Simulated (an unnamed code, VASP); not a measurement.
# MnS (Rambergite) in two plane-wave programs

One calculation is typed for both programs; each brings its own data sets. How far apart do they land? Of the first pair: The structure shown is the start of the unnamed-code relaxation below; VASP solves that cell, so the two are compared at the walk's first step.

Main program and level: unnamed code; plane waves, with VASP 6.6.1 beside it; HSE06.

### 1. The starting structure

It takes space group P6_3mc (No. 186, hexagonal). Conventional cell: a = 3.976 Å, b = 3.976 Å, c = 6.432 Å, α = 90.00°, β = 90.00°, γ = 120.00°. Nearest to Mn lie 4 S at 2.41 to 2.48 Å. S has 4 Mn at 2.41 to 2.48 Å nearest. Farther neighbours and most contacts between anions are not listed.

### 2. The unnamed code: relaxation, HSE06

The unnamed code runs on its default PAW (the set named soft_2) files.

The two programs are compared at the cell with which this relaxation starts, whose forces are those of its first step.

input.yaml reads:

```yaml
crystal:
  lattice:
    - [3.976, 0.0, 0.0]
    - [-1.988, 3.4433170054, 0.0]
    - [0.0, 0.0, 6.432]
  atoms:
    - { symbol: Mn, position: [0.3333333333, 0.6666666667, 0.0], spin: 4.0 }
    - { symbol: Mn, position: [0.6666666667, 0.3333333333, 0.5], spin: -4.0 }
    - { symbol: S, position: [0.3333333333, 0.6666666667, 0.385] }
    - { symbol: S, position: [0.6666666667, 0.3333333333, 0.885] }
kpoints:
  mp_grid: { grid: [6, 6, 4] }
hamiltonian:
  xc: hse06
scf:
  occupations: { method: gaussian, width: 0.02 }
output:
  forces: true
  stress: true
  eigenvalues: true
  populations: true
magnetization:
  spin_polarized: true
relax:
  adjacent_minimum: "off"
  f_tol: 0.005
  max_steps: 15
  cell: { stress_tol: 0.03 }
```

On the command line:

```
$ dft run input.yaml --threads 4 --pin off --max-ram 8192MiB --backend cpu --events-out ev --progress --plain --runs-dir out
```

Numbers of over 12 decimals in the logs are rounded to 6 here.

The log of the run:

```text
Engine: dft, x86_64-unknown-linux-gnu
Pseudopotentials: kind: paw
Pseudopotential: Mn, paw, valence charge 15, recommended cutoff 420 eV (normal), Mn.paw
Pseudopotential: S, paw, valence charge 6, recommended cutoff 420 eV (normal), S.paw
Functional definition: HSE06
  parameter a = 0.25
  parameter omega = 0.11/bohr
  exchange = pbe_x - a*pbe_x_sr(omega) + a*exact_x_sr(omega)
  correlation = pbe_c
Crystal: 4 atoms, lattice volume = 88.058 Å³
Basis set: ecut = 420 eV, 1761 PW (Γ), exchange–correlation on 54×54×90 points (8 copies of the dense FFT grid, shifted against one another)
Bands: 30, of which v1, the nominal top of the filled ones, is band 21 counted from 1 (20 counted from 0)
Symmetry: 6 space group operations
Space group: P3m1 (ITA 156), of the structure as read, at distance tolerance 4.4e-5 Å
Magnetic group: BNS 186.206 (UNI 1436), of the structure as read, at distance tolerance 4.4e-5 Å
k-points: 24 of 144 (time reversal used)
Non-local potential: Mn, projectors of the file, l = 0: 3, l = 1: 2, l = 2: 3, l = 3: 1
Non-local potential: S, projectors of the file, l = 0: 2, l = 1: 2, l = 2: 2
PAW form: soft (Blöchl's): semilocal exchange-correlation on the pseudo side does not see the compensation charge
PAW frozen core: Mn, regenerated for the run's functional, and the local potential with it (the file was generated under x = pbe(κ = 0.804, μ = 0.219515), c = pbe(β = 0.066725))
PAW frozen core: S, regenerated for the run's functional, and the local potential with it (the file was generated under x = pbe(κ = 0.804, μ = 0.219515), c = pbe(β = 0.066725))
PAW one-centre angular grid: Mn, 590 points (default); XC on 64 Gauss nodes
PAW one-centre angular grid: S, 110 points (default); XC on 64 Gauss nodes
Initial density: superposition of atomic densities (chi_scale 0.1, normalization cell, long waves kept (reshape's long-wave potential 0.00 eV rms))
Starting moments: Σ|m| = 8 μB on 2 of 4 sites
Starting magnetic order: altermagnet, g-wave, bulk spin-momentum locking; spin-degenerate planes through Γ normal to [0 0 1], [1 -1 0], [1 2 0], [2 1 0] of the run's lattice
Initial wavefunctions: pseudopotential atomic-orbital guess
Functional: x = pbe(κ = 0.804, μ = 0.219515), c = pbe(β = 0.066725), warm-up for x = pbe(κ = 0.804, μ = 0.219515) + 0.25 (exact − pbe) at short range (hse, ω = 0.207870 Å⁻¹), c = pbe(β = 0.066725); HSE06 as pw.x's `hse` composes it (authors' and Libxc's form: `xc: wpbeh`)
iter 1 solved again at ethr=4.47e-2 eV; its pass at ethr=1.00e-1 eV (dr2=1.88e1 eV) is discarded
SCF iter   1: F=—  HF=-9605.739243 eV  |F-HF|=—  |Δ(HF+E_count)|=         —  Δρ=7.06e-2 (↑7.06e-2 ↓7.06e-2)  dr2=1.84e1  dr2_m=1.09e-1  M=0.000 μB ∫|m|=7.593 μB  β_m=1.00  ethr=4.47e-2  ⟨swp⟩=2.0  Hψ=6940  notcnv=0
preconditioner: auto → none  [insulator: Δε(μ)=0.026 eV  Ē_g=7.420 eV  σ=0.020 eV  W_gap=0.65  n_scr=22 (ndim 8)  ℏωp=20.2 eV  f_vac=0.005  D(μ)=1.52/eV (n_scr^D=2)]
SCF iter   2: F=—  HF=-9605.207823 eV  |F-HF|=—  |Δ(HF+E_count)|=   5.31e-1  Δρ=4.95e-2 (↑4.94e-2 ↓4.95e-2)  dr2=5.66e0  dr2_m=6.84e-1  M=0.000 μB ∫|m|=9.119 μB  β_m=1.00  ethr=4.37e-2  ⟨swp⟩=4.1  Hψ=3859  notcnv=0
SCF iter   3: F=—  HF=-9603.872811 eV  |F-HF|=—  |Δ(HF+E_count)|=    1.34e0  Δρ=1.54e-2 (↑1.54e-2 ↓1.54e-2)  dr2=6.47e-1  dr2_m=6.39e-2  M=0.000 μB ∫|m|=9.259 μB  β_m=1.00  ethr=1.35e-2  ⟨swp⟩=4.1  Hψ=3432  notcnv=0  defer=3
SCF iter   4: F=—  HF=-9604.576943 eV  |F-HF|=—  |Δ(HF+E_count)|=   7.04e-1  Δρ=3.11e-2 (↑3.11e-2 ↓3.11e-2)  dr2=3.86e0  dr2_m=2.24e-2  M=-0.000 μB ∫|m|=8.812 μB  β_m=0.30  ethr=1.54e-3  ⟨swp⟩=5.3  Hψ=5417  notcnv=0  defer=7
SCF iter   5: F=—  HF=-9603.973552 eV  |F-HF|=—  |Δ(HF+E_count)|=   6.03e-1  Δρ=6.54e-3 (↑6.49e-3 ↓6.54e-3)  dr2=9.41e-2  dr2_m=1.40e-2  M=0.000 μB ∫|m|=9.167 μB  β_m=1.00  ethr=1.54e-3  ⟨swp⟩=4.8  Hψ=4378  notcnv=0  defer=2
SCF iter   6: F=—  HF=-9603.995897 eV  |F-HF|=—  |Δ(HF+E_count)|=   2.23e-2  Δρ=3.03e-3 (↑3.03e-3 ↓2.84e-3)  dr2=2.58e-2  dr2_m=2.07e-3  M=0.000 μB ∫|m|=9.240 μB  β_m=1.00  ethr=2.24e-4  ⟨swp⟩=5.0  Hψ=4424  notcnv=0
SCF iter   7: F=—  HF=-9604.019328 eV  |F-HF|=—  |Δ(HF+E_count)|=   2.34e-2  Δρ=1.38e-3 (↑1.24e-3 ↓1.38e-3)  dr2=7.63e-3  dr2_m=1.18e-4  M=0.000 μB ∫|m|=9.247 μB  β_m=1.00  ethr=6.14e-5  ⟨swp⟩=2.1  Hψ=2888  notcnv=0
SCF iter   8: F=—  HF=-9604.037547 eV  |F-HF|=—  |Δ(HF+E_count)|=   1.82e-2  Δρ=1.03e-3 (↑1.03e-3 ↓9.97e-4)  dr2=4.51e-3  dr2_m=1.24e-4  M=0.000 μB ∫|m|=9.251 μB  β_m=1.00  ethr=1.82e-5  ⟨swp⟩=3.1  Hψ=3052  notcnv=0
iter 9 solved again at ethr=7.56e-7 eV; its pass at ethr=1.07e-5 eV (dr2=3.18e-4 eV) is discarded
[...]
SCF iter   4: F=—  HF=-9605.901989 eV  |F-HF|=—  |Δ(HF+E_count)|=   2.64e-9  Δρ=1.05e-6 (↑1.05e-6 ↓1.05e-6)  dr2=2.91e-9  dr2_m=6.36e-11  M=0.000 μB ∫|m|=9.678 μB  β_m=0.67  ethr=4.13e-11  ⟨swp⟩=4.9  Hψ=3979  notcnv=0  defer=102
SCF iter   5: F=—  HF=-9605.901989 eV  |F-HF|=—  |Δ(HF+E_count)|=   1.16e-9  Δρ=4.42e-7 (↑4.28e-7 ↓4.42e-7)  dr2=2.01e-10  dr2_m=6.91e-11  M=0.000 μB ∫|m|=9.678 μB  β_m=0.77  ethr=6.60e-12  ⟨swp⟩=4.5  Hψ=3729  notcnv=0  defer=107
[...]
preconditioner: auto → none  [insulator: Δε(μ)=3.195 eV  Ē_g=10.500 eV  σ=0.020 eV  W_gap=1.00  n_scr=22 (ndim 8)  ℏωp=20.0 eV  f_vac=0.064  D(μ)=0.00/eV (n_scr^D=0)]
SCF iter   2: F=—  HF=-9605.901990 eV  |F-HF|=—  |Δ(HF+E_count)|=  3.44e-10  Δρ=6.31e-7 (↑6.31e-7 ↓6.30e-7)  dr2=2.12e-10  dr2_m=1.19e-10  M=0.000 μB ∫|m|=9.678 μB  β_m=0.45  ethr=1.99e-12  ⟨swp⟩=5.1  Hψ=4059  notcnv=0  defer=96
SCF iter   3: F=—  HF=-9605.901990 eV  |F-HF|=—  |Δ(HF+E_count)|=  2.18e-11  Δρ=2.58e-7 (↑2.58e-7 ↓2.57e-7)  dr2=7.71e-11  dr2_m=4.79e-12  M=0.000 μB ∫|m|=9.678 μB  β_m=0.63  ethr=1.35e-12 (applied; sched 1.00e-12)  ⟨swp⟩=4.2  Hψ=3164  notcnv=0
SCF iter   4: F=—  HF=-9605.901990 eV  |F-HF|=—  |Δ(HF+E_count)|=  9.09e-12  Δρ=1.90e-7 (↑1.64e-7 ↓1.90e-7)  dr2=5.47e-11  dr2_m=9.45e-12  M=0.000 μB ∫|m|=9.678 μB  β_m=0.55  ethr=1.18e-12 (applied; sched 1.00e-12)  ⟨swp⟩=4.1  Hψ=2843  notcnv=0
SCF iter   5: F=—  HF=-9605.901990 eV  |F-HF|=—  |Δ(HF+E_count)|=  1.64e-11  Δρ=9.65e-8 (↑9.65e-8 ↓9.24e-8)  dr2=1.71e-11  dr2_m=2.60e-12  M=0.000 μB ∫|m|=9.678 μB  β_m=0.53  ethr=1.02e-12 (applied; sched 1.00e-12)  ⟨swp⟩=2.9  Hψ=2504  notcnv=0
SCF iter   6: F=-9605.901990 eV  HF=-9605.901990 eV  |F-HF|=0.00e0  |Δ(HF+E_count)|=  5.46e-12  Δρ=3.02e-8 (↑3.02e-8 ↓2.37e-8)  dr2=1.39e-12  dr2_m=2.40e-13  M=0.000 μB ∫|m|=9.678 μB  ethr=1.02e-12 (applied; sched 1.00e-12)  ⟨swp⟩=2.4  Hψ=2473  notcnv=0
SCF 19 converged in 6 iterations: F = -9605.901990 eV  dr2 = 1.39e-12
  Residual-converged pass: ⟨swp⟩=4.0  Hψ=4075  notcnv=0  max |occ|·‖R‖ = 8.8e-9 eV (tolerance 1.0e-8 eV)  dr2=7.86e-13  dr2_m=1.64e-13  dr2_onsite=4.50e-13  max |Δocc| = 0.0e0
hybrid outer 2: dexx = +3.908e-10 eV, tail = 1.63e-11 eV, Δε = 1.08e-4 eV (about 4.75e-6 eV left of the loop's levels), ΔF = 5.99e-6 eV/Å (tail 2.40e-5)
this state was not tested for a lower state beside it, because the functional holds exact exchange (a hybrid, or Hartree-Fock), whose exchange loop this test does not read (fock_operator); the stability check (scf.self_checks: high) cannot read this state: a pseudopotential is PAW: the check reads norm-conserving sets alone
relax step   5: F+E_penalty+E_count = -9605.90198977 eV  Δ(F+E_penalty+E_count) = -1.213e-3 eV  max|allowed force component| = 1.964e-4 eV/Å  Δτ_max = 0.0000 Å  P = -0.009 GPa  Ω = 89.869 Å³  stress off target by 1.22e-2 GPa  SCF on the basis re-selected at this cell (its energy is not comparable with the rows above)  (13 SCF iters)
basis re-selected at this cell: Δ(F+E_penalty+E_count) = -1.213e-3 eV, ΔP = -0.006 GPa vs the last step (what re-selecting the basis moved, of the pressure what is left beyond the Pulay correction that the steps carried, after the strain that the cell walked since its last selection, with what the two solves' SCF thresholds leave and, on support functions, any second-order correction that the steps lacked; it is no m [...]
hybrid SCF converged: 2 outer / 13 inner (+0 warm-up), last move |dexx| = 3.91e-10 eV, tail = 1.63e-11 eV
Magnetization: 0.0000 μB (21.0000 up, 21.0000 down)
Absolute magnetization: 9.6787 μB (∫|ρ↑−ρ↓|, with the PAW one-centre terms)
Spin contamination: 4.9590 ħ² per cell (⟨S²⟩ above its minimum at these occupations)
Per-site moments (μB) at R_I (Å): [(4.322715, 0.997839), (-4.322715, 0.997839), (-0.028455, 0.997839), (0.028455, 0.997839)]
Free energy (F): -9605.901990 eV
Frozen-core exchange: fock
Harris-Foulkes:  -9605.901990 eV  (|F-HF|=0.00e0)
Internal energy: -9605.901990 eV  (E = F + TS)
E sigma→0 (E₀):  -9605.901990 eV
Fermi energy:    7.350508 eV
--- Per-component energies (eV) ---
  E_band       = -825.928925
  E_kinetic    = 809.932945
  E_local      = -5650.187034  (includes V_loc(G=0)·N_el)
  E_nonlocal   = 564.443809
  E_hartree    = 2321.976668
  E_xc         = -332.903753
  E_vxc        = -364.643428  (∫ρ·V_xc dr)
  E_exx        = -156.530435  (= α·E_x^exact, valence–valence)
  E_paw        = -3744.981465  (= ΣΔE_a)
  E_vpaw       = -516.367586  (= ΣTr[D̂ρ^β])
  E_aug_tail   = -0.000016  (compensation charges beyond the density's cutoff)
  E_ewald      = -3417.072886
  E_core_change = -0.579823  (= ΣΔE_core)
  E_smearing   = -0.000000  (= −TS)
  E_closure    = -0.000001  (closes the sum)
  Σ components = -9605.901990   (vs F -9605.901990, Δ=0.00e0)
--- Forces (eV/Å), atoms counted from 1 ---
  atom   1  Mn    -0.00000000     0.00000000    -0.00019278
  atom   2  Mn    -0.00000000     0.00000000    -0.00018282
  atom   3  S      0.00000000     0.00000000     0.00019572
  atom   4  S      0.00000000    -0.00000000     0.00019443
  max |Σ_I F_I| component: 1.46e-5 eV/Å
--- Stress (GPa, compression-positive) ---
       -0.012235      -0.000000      -0.000000
       -0.000000      -0.012235      -0.000000
       -0.000000      -0.000000      -0.003661
  P = ⅓ Tr σ = -0.0094 GPa (-0.094 kbar)
--- Band table (eV; the first three rows and the last of 48) ---
  k-point 0 ↑: bands = [... 17 lower, 3.5178, 5.0353, 5.7532, 5.7532, 8.9477, 10.0103, 10.0103, 10.4113, ... 5 higher]
  k-point 1 ↑: bands = [... 17 lower, 3.5508, 4.7167, 5.7432, 5.7432, 9.4444, 10.0609, 10.0609, 10.6812, ... 5 higher]
  k-point 2 ↑: bands = [... 17 lower, 3.5838, 4.4170, 5.7329, 5.7329, 10.1173, 10.1173, 10.2244, 10.5958, ... 5 higher]
  k-point 23 ↓: bands = [... 17 lower, 2.6622, 3.5315, 3.9670, 4.7012, 9.0452, 9.6470, 10.2669, 10.3408, ... 5 higher]
--- Relaxed structure (4 steps of the walk, 4 accepted, 1 SCFs on fresh bases) ---
  F+E_penalty+E_count = -9605.90198977 eV   max|allowed force component| = 1.964e-4 eV/Å   (the final SCF, on the basis selected at the relaxed cell)
  cell:  # Å, volume = 89.8688 Å³
    - [4.021298, 0, 4.013810122518763e-18]
    - [-2.010649, 3.482546, -2.0069050612593845e-18]
    - [6.493165671080644e-18, 0.0, 6.417206]
  atoms:
    - { symbol: Mn, position: [0.333333, 0.666667, 0.00402209] }
    - { symbol: Mn, position: [0.666667, 0.333333, 0.504022] }
    - { symbol: S, position: [0.333333, 0.666667, 0.380978] }
    - { symbol: S, position: [0.666667, 0.333333, 0.880978] }
--- Löwdin populations: 4 sites ---
  site symbol       q [e]    m [muB]
     0     Mn     13.8403     4.6909
     1     Mn     13.8403    -4.6909
     2      S      7.0226    -0.0797
     3      S      7.0226     0.0797
  spilling = 0.006528 (of n_electrons = 42.000000)
```

Wall time 12 min (4 threads of Intel Xeon Platinum 8375C at 2.90GHz (Ice Lake), shared host); peak memory 2.5 GiB.

[end of part 1 of 2]

[Lines on the potential files, build, host, timing and source positions are cut from VASP's logs without a mark.]

[Logs are printed without paths, hosts, clocks, repeated set-up lines and the standing remarks that a program may print on its own settings, such as how far it seeks lower states.]

[Hosts, paths, dates, database ids (printed as entryN), source tags and the programs' standing remarks are cut or masked in the printed files.]

[VASP runs that did not converge can be left out without a line of their own.]
